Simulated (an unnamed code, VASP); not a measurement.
# CsH: VASP beside the unnamed code

Aim: how closely do two programs agree when they are given the same cell, functional and k mesh? The structure shown is the end of the unnamed-code relaxation below.

Calculated with the unnamed code; plane waves, with VASP 6.6.1 beside it; HSE06.

## (1) Set-up

Symmetry: Fm-3m, No. 225, cubic system. Conventional cell: a = 6.405 Å, b = 6.405 Å, c = 6.405 Å, α = 90.00°, β = 90.00°, γ = 90.00°. Nearest to Cs lie 6 H at 3.20 Å. Nearest to H lie 6 Cs at 3.20 Å. Farther neighbours are not listed.

## (2) the unnamed code: relaxation, HSE06

The unnamed code runs on its default PAW (the set named soft_2) files.

This run makes the geometry at which the two programs are then compared.

Contents of input.yaml:

```yaml
crystal:
  lattice:
    - [0.0, 3.19125442, 3.19125442]
    - [3.19125442, 0.0, 3.19125442]
    - [3.19125442, 3.19125442, 0.0]
  atoms:
    - { symbol: Cs, position: [0.0, 0.0, 0.0] }
    - { symbol: H, position: [0.5, 0.5, 0.5] }
kpoints:
  mp_grid: { grid: [6, 6, 6] }
hamiltonian:
  xc: hse06
scf:
  occupations: { method: gaussian, width: 0.02 }
output:
  forces: true
  stress: true
  eigenvalues: true
relax:
  adjacent_minimum: "off"
  f_tol: 0.005
  max_steps: 15
  cell: { stress_tol: 0.03 }
```

The run is started by

```
$ dft run input.yaml --threads 4 --pin off --max-ram 8192MiB --backend cpu --events-out ev --progress --plain --runs-dir out
```

Numbers of over 12 decimals in the logs are rounded to 6 here.

The program printed:

```text
Engine: dft, aarch64-unknown-linux-gnu
Pseudopotentials: kind: paw
Pseudopotential: Cs, paw, valence charge 9, recommended cutoff 420 eV (normal), Cs.paw
Pseudopotential: H, paw, valence charge 1, recommended cutoff 420 eV (normal), H.paw
Functional definition: HSE06
  parameter a = 0.25
  parameter omega = 0.11/bohr
  exchange = pbe_x - a*pbe_x_sr(omega) + a*exact_x_sr(omega)
  correlation = pbe_c
Crystal: 2 atoms, lattice volume = 65.000 Å³
Basis set: ecut = 420 eV, 1243 PW (Γ), exchange–correlation on 64×64×64 points (8 copies of the dense FFT grid, shifted against one another)
Bands: 9, of which v1, the nominal top of the filled ones, is band 5 counted from 1 (4 counted from 0)
Symmetry: 48 space group operations
Space group: Fm-3m (ITA 225), of the structure as read, at distance tolerance 4.0e-5 Å
k-points: 16 of 216
Non-local potential: Cs, projectors of the file, l = 0: 3, l = 1: 2, l = 2: 2, l = 3: 2
Non-local potential: H, projectors of the file, l = 0: 2, l = 1: 1
PAW form: soft (Blöchl's): semilocal exchange-correlation on the pseudo side does not see the compensation charge
PAW frozen core: Cs, regenerated for the run's functional, and the local potential with it (the file was generated under x = pbe(κ = 0.804, μ = 0.219515), c = pbe(β = 0.066725))
PAW one-centre angular grid: Cs, 194 points (default); XC on 96 Gauss nodes
PAW one-centre angular grid: H, 110 points (default); XC on 64 Gauss nodes
Initial density: superposition of atomic densities (neutral atoms: chi_scale 0, normalization atom), corrected by the library's trained network
Initial wavefunctions: pseudopotential atomic-orbital guess
Functional: x = pbe(κ = 0.804, μ = 0.219515), c = pbe(β = 0.066725), warm-up for x = pbe(κ = 0.804, μ = 0.219515) + 0.25 (exact − pbe) at short range (hse, ω = 0.207870 Å⁻¹), c = pbe(β = 0.066725); HSE06 as pw.x's `hse` composes it (authors' and Libxc's form: `xc: wpbeh`)
SCF iter   1: F=—  HF=-5686.956031 eV  |F-HF|=—  |Δ(HF+E_count)|=         —  Δρ=3.43e-4  dr2=1.29e-4  ethr=1.77e-3  ⟨swp⟩=2.1  Hψ=1238  notcnv=0
preconditioner: auto → none  [insulator: Δε(μ)=2.337 eV  Ē_g=11.454 eV  σ=0.020 eV  W_gap=1.00  n_scr=14 (ndim 8)  ℏωp=13.0 eV  f_vac=0.018  D(μ)=0.00/eV (n_scr^D=0)]
iter 2 solved again at ethr=4.35e-8 eV; its pass at ethr=1.29e-6 eV (dr2=4.35e-6 eV) is discarded
SCF iter   2: F=-5686.956270 eV  HF=-5686.956222 eV  |F-HF|=4.84e-5  |Δ(HF+E_count)|=   1.91e-4  Δρ=1.03e-4  dr2=4.35e-6  ethr=4.35e-8  ⟨swp⟩=3.4  Hψ=813  notcnv=0  defer=5
SCF 1 stopped early in 2 iterations: F = -5686.956270 eV  dr2 = 4.35e-6
  greatest PAW one-centre occupation: 0.926 electrons in one spin orbital (limit 2), on the Cs atom at site 0 (counted from 0), in its partial waves of l = 0
Initial density: handed on by an earlier stage of this run
Initial wavefunctions: those handed on with the density
Functional: x = pbe(κ = 0.804, μ = 0.219515) + 0.25 (exact − pbe) at short range (hse, ω = 0.207870 Å⁻¹), c = pbe(β = 0.066725); HSE06 as pw.x's `hse` composes it (authors' and Libxc's form: `xc: wpbeh`)
Exchange kernel: α = 0.2500, screened, ω = 0.2079 Å⁻¹, Wigner–Seitz truncation, v(0) = 1046.8907 eV·Å³, q-mesh 6×6×6, nearest image of the exchange supercell L = 27.08 Å, pair-density grid 18×18×18, without the augmentation charges, whose exchange is taken in its separable form by FFT convolution over the k-point mesh (sized by the pseudopotential files, 25×25×25 at the most), smooth part of the exact exchange by density-matrix convolution
Frozen-core exchange: fock
SCF iter   1: F=—  HF=-5691.966215 eV  |F-HF|=—  |Δ(HF+E_count)|=         —  Δρ=1.39e-3  dr2=1.32e-3  ethr=4.35e-7  ⟨swp⟩=10.2  Hψ=981  notcnv=0
preconditioner: auto → none  [insulator: Δε(μ)=3.255 eV  Ē_g=12.857 eV  σ=0.020 eV  W_gap=1.00  n_scr=14 (ndim 8)  ℏωp=13.0 eV  f_vac=0.018  D(μ)=0.00/eV (n_scr^D=0)]
SCF iter   2: F=—  HF=-5691.966124 eV  |F-HF|=—  |Δ(HF+E_count)|=   9.08e-5  Δρ=7.15e-4  dr2=2.81e-4  ethr=4.35e-7  ⟨swp⟩=4.1  Hψ=352  notcnv=0
SCF iter   3: F=—  HF=-5691.967366 eV  |F-HF|=—  |Δ(HF+E_count)|=   1.24e-3  Δρ=2.60e-4  dr2=5.72e-5  ethr=4.35e-7  ⟨swp⟩=3.9  Hψ=381  notcnv=0  defer=1
SCF iter   4: F=—  HF=-5691.967369 eV  |F-HF|=—  |Δ(HF+E_count)|=   3.41e-6  Δρ=4.02e-5  dr2=2.40e-6  ethr=4.35e-7  ⟨swp⟩=3.1  Hψ=258  notcnv=0
SCF iter   5: F=-5691.967383 eV  HF=-5691.967383 eV  |F-HF|=1.83e-7  |Δ(HF+E_count)|=   1.35e-5  Δρ=2.27e-5  dr2=5.57e-7  ethr=1.01e-8  ⟨swp⟩=4.6  Hψ=372  notcnv=0
SCF 2 stopped early in 5 iterations: F = -5691.967383 eV  dr2 = 5.57e-7
  greatest PAW one-centre occupation: 0.929 electrons in one spin orbital (limit 2), on the Cs atom at site 0 (counted from 0), in its partial waves of l = 0
hybrid outer 1: dexx = +1.307e-3 eV, tail = 4.07e-6 eV
[...]
Frozen-core exchange: fock
SCF iter   1: F=—  HF=-5691.967576 eV  |F-HF|=—  |Δ(HF+E_count)|=         —  Δρ=6.91e-6  dr2=8.76e-9  ethr=3.02e-8  ⟨swp⟩=6.7  Hψ=515  notcnv=0
preconditioner: auto → none  [insulator: Δε(μ)=3.272 eV  Ē_g=12.866 eV  σ=0.020 eV  W_gap=1.00  n_scr=14 (ndim 8)  ℏωp=13.0 eV  f_vac=0.028  D(μ)=0.00/eV (n_scr^D=0)]
SCF iter   2: F=—  HF=-5691.967576 eV  |F-HF|=—  |Δ(HF+E_count)|=   4.25e-9  Δρ=3.47e-6  dr2=2.43e-9  ethr=8.38e-11  ⟨swp⟩=3.4  Hψ=256  notcnv=0
[...]
Frozen-core exchange: fock
iter 1 solved again at ethr=3.67e-10 eV; its pass at ethr=1.00e-1 eV (dr2=3.67e-8 eV) is discarded
SCF iter   1: F=—  HF=-5691.967620 eV  |F-HF|=—  |Δ(HF+E_count)|=         —  Δρ=4.16e-5  dr2=3.89e-8  ethr=3.67e-10  ⟨swp⟩=20.0  Hψ=1779  notcnv=25
preconditioner: auto → none  [insulator: Δε(μ)=3.579 eV  Ē_g=13.194 eV  σ=0.020 eV  W_gap=1.00  n_scr=14 (ndim 8)  ℏωp=13.0 eV  f_vac=0.028  D(μ)=0.00/eV (n_scr^D=0)]
SCF iter   2: F=—  HF=-5691.967666 eV  |F-HF|=—  |Δ(HF+E_count)|=   4.56e-5  Δρ=2.07e-5  dr2=7.67e-9  ethr=3.54e-10  ⟨swp⟩=3.4  Hψ=351  notcnv=0  defer=9
iter 3 solved again at ethr=5.65e-12 eV; its pass at ethr=7.62e-11 eV (dr2=5.65e-10 eV) is discarded
SCF iter   3: F=—  HF=-5691.967681 eV  |F-HF|=—  |Δ(HF+E_count)|=   1.47e-5  Δρ=3.16e-6  dr2=6.27e-10  ethr=5.65e-12  ⟨swp⟩=3.3  Hψ=811  notcnv=0  defer=52
SCF iter   4: F=—  HF=-5691.967681 eV  |F-HF|=—  |Δ(HF+E_count)|=   2.95e-7  Δρ=3.12e-7  dr2=8.42e-12  ethr=5.65e-12  ⟨swp⟩=4.2  Hψ=476  notcnv=0  defer=52
SCF iter   5: F=-5691.967682 eV  HF=-5691.967681 eV  |F-HF|=1.07e-6  |Δ(HF+E_count)|=   2.77e-9  Δρ=5.50e-8  dr2=8.97e-13  ethr=1.00e-12  ⟨swp⟩=3.2  Hψ=271  notcnv=0
SCF 11 converged in 5 iterations: F = -5691.967682 eV  dr2 = 8.97e-13
hybrid outer 1: dexx = +3.498e-8 eV, tail = 2.34e-10 eV
Exchange kernel: α = 0.2500, screened, ω = 0.2079 Å⁻¹, Wigner–Seitz truncation, v(0) = 1046.8932 eV·Å³, q-mesh 6×6×6, nearest image of the exchange supercell L = 27.17 Å, pair-density grid 18×18×18, without the augmentation charges, whose exchange is taken in its separable form by FFT convolution over the k-point mesh (sized by the pseudopotential files, 25×25×25 at the most), smooth part of the exact exchange by density-matrix convolution
Frozen-core exchange: fock
SCF iter   1: F=—  HF=-5691.967682 eV  |F-HF|=—  |Δ(HF+E_count)|=         —  Δρ=2.68e-7  dr2=3.09e-11  ethr=1.17e-11  ⟨swp⟩=19.5  Hψ=1176  notcnv=8
preconditioner: auto → none  [insulator: Δε(μ)=3.272 eV  Ē_g=12.867 eV  σ=0.020 eV  W_gap=1.00  n_scr=14 (ndim 8)  ℏωp=13.0 eV  f_vac=0.028  D(μ)=0.00/eV (n_scr^D=0)]
SCF iter   2: F=-5691.967682 eV  HF=-5691.967682 eV  |F-HF|=7.02e-10  |Δ(HF+E_count)|=  1.34e-10  Δρ=1.51e-7  dr2=2.88e-12  ethr=1.00e-12  ⟨swp⟩=3.0  Hψ=259  notcnv=0
SCF 12 converged in 2 iterations: F = -5691.967682 eV  dr2 = 2.88e-12
  Residual-converged pass: ⟨swp⟩=4.0  Hψ=337  notcnv=0  max |occ|·‖R‖ = 9.1e-9 eV (tolerance 1.0e-8 eV)  dr2=2.93e-12  dr2_onsite=2.28e-14  max |Δocc| = 0.0e0
hybrid outer 2: dexx = +4.070e-11 eV, tail = 7.31e-12 eV, Δε = 1.63e-5 eV (about 3.61e-7 eV left of the loop's levels)
relax step   4: F+E_penalty+E_count = -5691.96768206 eV  Δ(F+E_penalty+E_count) = -1.059e-4 eV  max|allowed force component| = 3.225e-31 eV/Å  Δτ_max = 0.0000 Å  P = +0.002 GPa  Ω = 65.677 Å³  stress off target by 1.87e-3 GPa  SCF on the basis re-selected at this cell (its energy is not comparable with the rows above)  (7 SCF iters)
basis re-selected at this cell: Δ(F+E_penalty+E_count) = -1.059e-4 eV, ΔP = +0.001 GPa vs the last step (what re-selecting the basis moved, of the pressure what is left beyond the Pulay correction that the steps carried, after the strain that the cell walked since its last selection, with what the two solves' SCF thresholds leave and, on support functions, any second-order correction that the steps lacked; it is no m [...]
hybrid SCF converged: 2 outer / 7 inner (+0 warm-up), last move |dexx| = 4.07e-11 eV, tail = 7.31e-12 eV
Stability not checked: this state was not tested for a lower state beside it, because the functional holds exact exchange (a hybrid, or Hartree-Fock), whose exchange loop this test does not read (fock_operator; see scf.lower_state_search)
Free energy (F): -5691.967682 eV
Frozen-core exchange: fock
Harris-Foulkes:  -5691.967682 eV  (|F-HF|=7.02e-10)
Internal energy: -5691.967682 eV  (E = F + TS)
E sigma→0 (E₀):  -5691.967682 eV
Fermi energy:    4.151514 eV
--- Per-component energies (eV) ---
  E_band       = -73.681571
  E_kinetic    = 155.228396
  E_local      = -267.888054  (includes V_loc(G=0)·N_el)
  E_nonlocal   = 31.437174
  E_hartree    = 89.655734
  E_xc         = -147.329189
  E_vxc        = -111.140455  (∫ρ·V_xc dr)
  E_exx        = -17.708115  (= α·E_x^exact, valence–valence)
  E_paw        = -5090.513365  (= ΣΔE_a)
  E_vpaw       = -25.212793  (= ΣTr[D̂ρ^β])
  E_aug_tail   = -0.001085  (compensation charges beyond the density's cutoff)
  E_ewald      = -444.691378
  E_core_change = -0.157801  (= ΣΔE_core)
  E_smearing   = -0.000000  (= −TS)
  E_closure    = 0.000000  (closes the sum)
  Σ components = -5691.967682   (vs F -5691.967682, Δ=0.00e0)
--- Forces (eV/Å), atoms counted from 1 ---
  atom   1  Cs     0.00000000    -0.00000000     0.00000000
  atom   2  H      0.00000000    -0.00000000    -0.00000000
  max |Σ_I F_I| component: 7.35e-31 eV/Å
--- Stress (GPa, compression-positive) ---
        0.001868      -0.000000      -0.000000
       -0.000000       0.001868      -0.000000
       -0.000000      -0.000000       0.001868
  P = ⅓ Tr σ = 0.0019 GPa (0.019 kbar)
--- Band table (eV; the first three rows and the last of 16) ---
  k-point 0: bands = ["-20.3360", "-5.8049", "-5.8049", "-5.8049", "0.7800", "8.8707", "8.8707", "8.8707", "9.4601"]
  k-point 1: bands = ["-20.3157", "-6.0465", "-5.8287", "-5.8287", "1.1962", "7.9311", "9.0091", "9.0091", "9.2926"]
  k-point 2: bands = ["-20.2746", "-6.4743", "-5.8754", "-5.8754", "2.0414", "6.4608", "8.6361", "8.6361", "9.8926"]
  k-point 15: bands = ["-20.2278", "-6.4075", "-6.1903", "-6.1170", "1.6644", "7.2239", "8.3674", "9.2189", "12.0570"]
--- Relaxed structure (3 steps of the walk, 3 accepted, 1 SCFs on fresh bases) ---
  F+E_penalty+E_count = -5691.96768206 eV   max|allowed force component| = 3.225e-31 eV/Å   (the final SCF, on the basis selected at the relaxed cell)
  cell:  # Å, volume = 65.6768 Å³
    - [0, 3.202290, 3.202290]
    - [3.202290, 0, 3.202290]
    - [3.202290, 3.202290, 0]
  atoms:
    - { symbol: Cs, position: [0, 0, 0] }
    - { symbol: H, position: [0.5, 0.5, 0.5] }
```

Run time: 33 s. Hardware: 4 threads of Arm Neoverse V2, shared host; peak memory 1.6 GiB.

The column dr2 measures how far the density is from self-consistency, as an energy; F and HF (Harris–Foulkes) agree once it is small.

(Continued in part 2 of 2.)

[Lines on the potential files, build, host, timing and source positions are cut from VASP's logs without a mark.]

[Logs are printed without paths, hosts, clocks, repeated set-up lines and the standing remarks that a program may print on its own settings, such as how far it seeks lower states.]

[Hosts, paths, dates, database ids (printed as entryN), source tags and the programs' standing remarks are cut or masked in the printed files.]

[VASP runs that did not converge can be left out without a line of their own.]
